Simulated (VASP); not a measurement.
# Ge2W (Pmmm) in VASP: relaxation of cell and atoms with PBE

Aim: the relaxation of cell and atoms of Ge2W with PBE.

Everything below comes from runs of VASP 6.6.1. Logs are shortened: lines on timing, memory, paths and dates and some standing lists are left out, and cuts for length are marked.

## Step 1: The cell of the first run

Symmetry: Pmmm, No. 47, orthorhombic system. The conventional cell has a = 2.966 Å, b = 3.227 Å, c = 5.587 Å, α = 90.00°, β = 90.00°, γ = 90.00°. Within 3.3 Å of Ge (site symmetry mm2) lie 6 Ge at 2.49 to 3.23 Å and 4 W at 2.68 Å. Within 3.5 Å of W (site symmetry mmm) lie 8 Ge at 2.68 Å and 4 W at 2.97 to 3.23 Å.

## Step 2: Relaxation of cell and atoms, PBE

INCAR

```
PREC = Accurate
ENCUT = 600
EDIFF = 1E-7
ISMEAR = 0
SIGMA = 0.1
LREAL = False
LASPH = True
NELM = 100
ALGO = Normal
ISIF = 3
LWAVE = False
LCHARG = False
GGA = PE
IBRION = 2
NSW = 100
EDIFFG = -0.01
```

KPOINTS

```
Automatic mesh
0
Gamma
  16 14 8
```

POSCAR

```
Ge2W
1.0
    2.9658409270      0.0000000000      0.0000000000
    0.0000000000      3.2274876172      0.0000000000
    0.0000000000      0.0000000000      5.5871321436
Ge W
2 1
Direct
    0.0000000000      0.0000000000      0.2227364972
    0.0000000000      0.0000000000      0.7772635028
    0.5000000000      0.5000000000      0.5000000000
```

Potentials or basis: VASP PAW PBE potentials, release 64 (Ge_d, W_sv).

Run with:

```bash
$ cat potpaw_PBE.64/Ge_d/POTCAR potpaw_PBE.64/W_sv/POTCAR > POTCAR
$ mpirun -np 1 vasp_std > vasp.out
```

OUTCAR:

```text
PREC = Accurate
   ENCUT = 600
   EDIFF = 1E-7
   ISMEAR = 0
   LREAL = False
   LASPH = True
   NELM = 100
   ISIF = 3
   GGA = PE
   IBRION = 2
   NSW = 100
   EDIFFG = -0.01

 ion  position               nearest neighbor table
   1  0.000  0.000  0.223-   2 2.49   3 2.68   3 2.68   3 2.68   3 2.68
   2  0.000  0.000  0.777-   1 2.49   3 2.68   3 2.68   3 2.68   3 2.68
   3  0.500  0.500  0.500-   1 2.68   2 2.68   1 2.68   2 2.68   1 2.68   2 2.68   1 2.68   2 2.68

  LATTYP: Found a simple orthorhombic cell.
 ALAT       =     2.9658409270
 B/A-ratio  =     1.0882200687
 C/A-ratio  =     1.8838273128

  Lattice vectors:

 A1 = (   2.9658409270,   0.0000000000,   0.0000000000)
 A2 = (   0.0000000000,   3.2274876172,   0.0000000000)
 A3 = (   0.0000000000,   0.0000000000,   5.5871321436)

Analysis of symmetry for initial positions (statically):
=====================================================================
 Subroutine PRICEL returns:
 Original cell was already a primitive cell.

 Routine SETGRP: Setting up the symmetry group for a
 simple orthorhombic supercell.

 Subroutine GETGRP returns: Found  8 space group operations
 (whereof  8 operations were pure point group operations)
 out of a pool of  8 trial point group operations.

The static configuration has the point symmetry D_2h.

Analysis of symmetry for dynamics (positions and initial velocities):
=====================================================================
 Subroutine PRICEL returns:
 Original cell was already a primitive cell.

 Routine SETGRP: Setting up the symmetry group for a
 simple orthorhombic supercell.

 Subroutine GETGRP returns: Found  8 space group operations
 (whereof  8 operations were pure point group operations)
 out of a pool of  8 trial point group operations.

The dynamic configuration has the point symmetry D_2h.

 Subroutine INISYM returns: Found  8 space group operations
 (whereof  8 operations are pure point group operations),
 and found     1 'primitive' translations

----------------------------------------------------------------------------------------

                                     Primitive cell

  volume of cell :      53.4812

  direct lattice vectors                    reciprocal lattice vectors
     2.965840927  0.000000000  0.000000000     0.337172500  0.000000000  0.000000000
     0.000000000  3.227487617  0.000000000     0.000000000  0.309838524  0.000000000
     0.000000000  0.000000000  5.587132144     0.000000000  0.000000000  0.178982701

  length of vectors
     2.965840927  3.227487617  5.587132144     0.337172500  0.309838524  0.178982701

  position of ions in fractional coordinates (direct lattice)
     0.000000000  0.000000000  0.222736497
     0.000000000  0.000000000  0.777263503
     0.500000000  0.500000000  0.500000000

  ion indices of the primitive-cell ions
   primitive index   ion index
                 1           1
                 2           2
                 3           3

----------------------------------------------------------------------------------------

 KPOINTS: Automatic mesh

Automatic generation of k-mesh.
 Grid dimensions read from file:
 generate k-points for:   16   14    8

 Generating k-lattice:

  Cartesian coordinates                     Fractional coordinates (reciprocal lattice)
     0.021073281  0.000000000  0.000000000     0.062500000  0.000000000  0.000000000
     0.000000000  0.022131323  0.000000000     0.000000000  0.071428571  0.000000000
     0.000000000  0.000000000  0.022372838     0.000000000  0.000000000  0.125000000

  Length of vectors
     0.021073281  0.022131323  0.022372838

  Shift w.r.t. Gamma in fractional coordinates (k-lattice)
     0.000000000  0.000000000  0.000000000

 Subroutine IBZKPT returns following result:
 ===========================================

 Found    360 irreducible k-points:

 Following reciprocal coordinates:
            Coordinates               Weight
  0.000000  0.000000  0.000000      1.000000
  0.062500  0.000000  0.000000      2.000000
  0.125000  0.000000  0.000000      2.000000
  0.187500  0.000000  0.000000      2.000000
  0.250000  0.000000  0.000000      2.000000
  0.312500  0.000000  0.000000      2.000000
[... 16 lines left out ...]
  0.250000  0.142857  0.000000      4.000000
  0.312500  0.142857  0.000000      4.000000
 [... further k-points ...]
   k-points           NKPTS =    360   k-points in BZ     NKDIM =    360   number of bands    NBANDS=     25
   number of dos      NEDOS =    301   number of ions     NIONS =      3
   total plane-waves  NPLWV =  32256
   dimension x,y,z NGX =    24 NGY =   28 NGZ =   48
   dimension x,y,z NGXF=    48 NGYF=   56 NGZF=   96
   ions per type =               2   1
   NGX,Y,Z   is equivalent  to a cutoff of  13.45, 14.42, 14.28 a.u.
   NGXF,Y,Z  is equivalent  to a cutoff of  26.91, 28.85, 28.56 a.u.
 SYSTEM =  unknown system
   PREC   = accura    normal or accurate (medium, high low for compatibility)
   ISTART =      0    job   : 0-new  1-cont  2-samecut
   ICHARG =      2    charge: 1-file 2-atom 10-const
   ISPIN  =      1    spin polarized calculation?
   LNONCOLLINEAR =      F non collinear calculations
   LSORBIT =      F    spin-orbit coupling
   LASPH  =      T    aspherical Exc in radial PAW
   ENCUT  =  600.0 eV  44.10 Ry    6.64 a.u.   5.92  6.45 11.16*2*pi/ulx,y,z
   NELM   =    100;   NELMIN=  2; NELMDL= -5     # of ELM steps
   EDIFF  = 0.1E-06   stopping-criterion for ELM
   LREAL  =      F    real-space projection
   EDIFFG = -.1E-01   stopping-criterion for IOM
   NSW    =    100    number of steps for IOM
   IBRION =      2    ionic relax: 0-MD 1-quasi-New 2-CG
   NFREE  =      1    steps in history (QN), initial steepest desc. (CG)
   ISIF   =      3    stress and relaxation
   ISYM   =      2    0-nonsym 1-usesym 2-fastsym
   POTIM  = 0.5000    time-step for ionic-motion
   TEBEG  =    0.0;   TEEND  =   0.0 temperature during run
   PSTRESS=    0.0 pullay stress
   NELECT =      42.0000    total number of electrons
   NUPDOWN=      -1.0000    fix difference up-down
   EMIN   =  10.00;   EMAX   =-10.00  energy-range for DOS
   EFERMI =   0.00;   METHOD = LEGACY
   ISMEAR =     0;   SIGMA  =   0.10  broadening in eV -4-tet -1-fermi 0-gaus
   EFERMI_NEDOS =   21; number of points for ismear=-14 and -15
   IALGO  =     38    algorithm
   IMIX   =      4    mixing-type and parameters
     AMIX     =   0.40;   BMIX     =  1.00
     AMIX_MAG =   1.60;   BMIX_MAG =  1.00
  volume/ion in A,a.u.               =      17.83       120.30
  Fermi-wavevector in a.u.,A,eV,Ry     =   1.510396  2.854234 31.038914  2.281296
  Thomas-Fermi vector in A             =   2.620591
   LORBIT       =      0    0 simple, 1 ext, 2 COOP (PROOUT), +10 PAW based schemes
   GGA     = PE    functional components
   LHFCALC =     F    Hartree Fock is set to
   AEXX    =    0.0000 exact exchange contribution
   IVDW    =     0    specifies the selected vdW correction
   LEPSILON=     F    determine dielectric tensor
   LRPA    =     F    only Hartree local field effects (RPA)
 conjugate gradient relaxation of ions
 non-spin polarized calculation
 Gauss-broadening in eV      SIGMA  =   0.10
  energy-cutoff  :      600.00
  volume of cell :       53.48
 maximum number of plane-waves:      1810
 NGX is ok and might be reduce to    24
   NGX = 11   NGY = 13   NGZ = 23

--------------------------------------- Ionic step        1  -------------------------------------------

 number of electron      42.0000008 magnetization

 Free energy of the ion-electron system (eV)
  ---------------------------------------------------
  ext. energy  EPLUGINS =         0.00000000
  ---------------------------------------------------
  free energy    TOTEN  =       -21.16685128 eV

  energy without entropy =      -21.15769451  energy(sigma->0) =      -21.16227289

------------------------ aborting loop because EDIFF is reached ----------------------------------------

  FORCE on cell =-STRESS in cart. coord.  units (eV):
  Direction    XX          YY          ZZ          XY          YZ          ZX
  --------------------------------------------------------------------------------------
  -------------------------------------------------------------------------------------
  Total       -0.1319952      0.1222878     -0.0963267      0.0000000      0.0000000      0.0000000
  in kB       -3.9542781      3.6634666     -2.8857310      0.0000000      0.0000000      0.0000000
  external PRESSURE =      -1.0588475 kB  Pullay stress =       0.0000000 kB
[... 92 lines left out ...]
  FREE ENERGIE OF THE ION-ELECTRON SYSTEM (eV)
  ---------------------------------------------------
  free  energy   TOTEN  =       -21.1674503042 eV

  energy  without entropy=      -21.1583868769  energy(sigma->0) =      -21.16291859

[... ionic steps 4 to 9 ...]

--------------------------------------- Ionic step       10  -------------------------------------------

 number of electron      42.0000011 magnetization

------------------------ aborting loop because EDIFF is reached ----------------------------------------

  FORCE on cell =-STRESS in cart. coord.  units (eV):
  Direction    XX          YY          ZZ          XY          YZ          ZX
  --------------------------------------------------------------------------------------
  -------------------------------------------------------------------------------------
  Total       -0.0459086     -0.0608235     -0.0007661      0.0000000      0.0000000      0.0000000
  in kB       -1.3737116     -1.8200060     -0.0229233      0.0000000      0.0000000      0.0000000
  external PRESSURE =      -1.0722136 kB  Pullay stress =       0.0000000 kB
[... 59 lines left out ...]
  energy  without entropy=      -21.1590074166  energy(sigma->0) =      -21.16355011

--------------------------------------- Ionic step       12  -------------------------------------------

 number of electron      42.0000012 magnetization

 Free energy of the ion-electron system (eV)
  ---------------------------------------------------
  ext. energy  EPLUGINS =         0.00000000
  ---------------------------------------------------
  free energy    TOTEN  =       -21.16809262 eV

  energy without entropy =      -21.15900513  energy(sigma->0) =      -21.16354887

 E-fermi :   7.8723     XC(G=0): -11.8549

 val. band max:        7.8639858293   @ k =   0.3125   0.5000   0.5000
 cond. band min:       7.8732387002   @ k =   0.1875   0.0714   0.0000
 fundamental gap:      0.0092528710
 Fermi energy:         7.8722950158

 k-point     1 :       0.0000    0.0000    0.0000
  band No.  band energies     occupation
      1     -65.9726      2.00000
      2     -30.2372      2.00000
      3     -30.1628      2.00000
      4     -29.9782      2.00000
      5     -16.7461      2.00000
      6     -16.6616      2.00000
[... 661 lines left out ...]
     24      10.8219      0.00000
     25      11.8189      0.00000

 [... further k-points ...]
[... 5 lines left out ...]
  --------------------------------------------------------------------------------------
  -------------------------------------------------------------------------------------
  Total       -0.0074264     -0.0063909      0.0269198     -0.0000000      0.0000000      0.0000000
  in kB       -0.2224132     -0.1914025      0.8062247     -0.0000000      0.0000000      0.0000000
  external PRESSURE =       0.1308030 kB  Pullay stress =       0.0000000 kB
[... 18 lines left out ...]
  FREE ENERGIE OF THE ION-ELECTRON SYSTEM (eV)
  ---------------------------------------------------
  free  energy   TOTEN  =       -21.1680926160 eV

  energy  without entropy=      -21.1590051286  energy(sigma->0) =      -21.16354887

 reached required accuracy - stopping structural energy minimisation
```

Wall time 53 min (1 thread of Intel Xeon Platinum 8259CL at 2.50GHz (Skylake/Cascade Lake), shared host); peak memory 0.64 GiB.

What came out:

```
Free energy                           : -21.1681 eV
Relaxed volume                        : 17.83 Å³/atom
Relaxed cell                          : a = 2.943 Å, b = 3.259 Å, c = 5.578 Å, α = 90.00°, β = 90.00°, γ = 90.00°
Space group after relaxing (to 0.1 Å) : Pmmm (No. 47)
Energy gained by relaxing             : 0.4 meV/atom
Ionic steps                           : 12
Pressure after relaxing               : 0.0 GPa
Largest force after relaxing          : 0.004 eV/Å
Band gap on the k mesh                : zero (bands 21 and 22 overlap by 1.69 eV)
```

Forces on the atoms (eV/Å):
```
Ge   0.000  0.000 -0.004
Ge   0.000  0.000  0.004
W    0.000  0.000  0.000
```

Step by step:
```
step  energy change (eV)  largest force (eV/Å)  pressure (GPa)  volume (Å³)
   1              0.0000                0.0009           -0.11        53.48
   2             -0.0005                0.0022            0.22        53.39
   3             -0.0006                0.0028            0.34        53.34
   4             -0.0009                0.0097            0.09        53.42
   5             -0.0010                0.0197           -0.06        53.48
   6             -0.0010                0.0392           -0.35        53.61
   7             -0.0011                0.0273           -0.13        53.53
   8             -0.0011                0.0303           -0.20        53.55
   9             -0.0012                0.0101           -0.13        53.55
  10             -0.0012                0.0034           -0.11        53.54
  11             -0.0012                0.0046            0.04        53.49
  12             -0.0012                0.0039            0.01        53.50
```

Final structure:
```
CELL_PARAMETERS angstrom
2.94250 0.00000 0.00000
0.00000 3.25943 0.00000
0.00000 0.00000 5.57787
ATOMIC_POSITIONS crystal
Ge 0.00000 0.00000 0.22285
Ge 0.00000 0.00000 0.77715
W 0.50000 0.50000 0.50000
```

Levels at points of the mesh, in eV from the Fermi level:
```
           k point  band 18  band 19  band 20  band 21  band 22  band 23  band 24  band 25
(0.00, 0.00, 0.00)    -3.02    -1.10    -0.09     0.54     1.55     2.01     4.14     6.11
(0.50, 0.00, 0.00)    -3.05    -2.36    -1.90    -1.81     0.56     2.44     3.01     5.90
(0.00, 0.50, 0.00)    -3.86    -2.47    -2.18    -0.25     1.43     2.52     2.59     3.98
(0.50, 0.50, 0.00)    -3.93    -3.79    -3.78    -2.74    -0.88     3.33     4.54     5.32
(0.00, 0.00, 0.50)    -2.94    -1.42    -1.31     0.36     2.01     2.87     3.83     5.46
(0.50, 0.00, 0.50)    -4.44    -2.33    -1.80    -1.06     0.53     2.79     4.22     4.74
(0.00, 0.50, 0.50)    -4.29    -2.70    -1.73    -0.17     1.41     1.81     2.76     6.00
(0.50, 0.50, 0.50)    -4.61    -2.48    -1.50    -0.35     1.75     1.94     2.43     2.97
```

Caveat: spin-orbit coupling is left out, which moves the levels of the heavy elements.
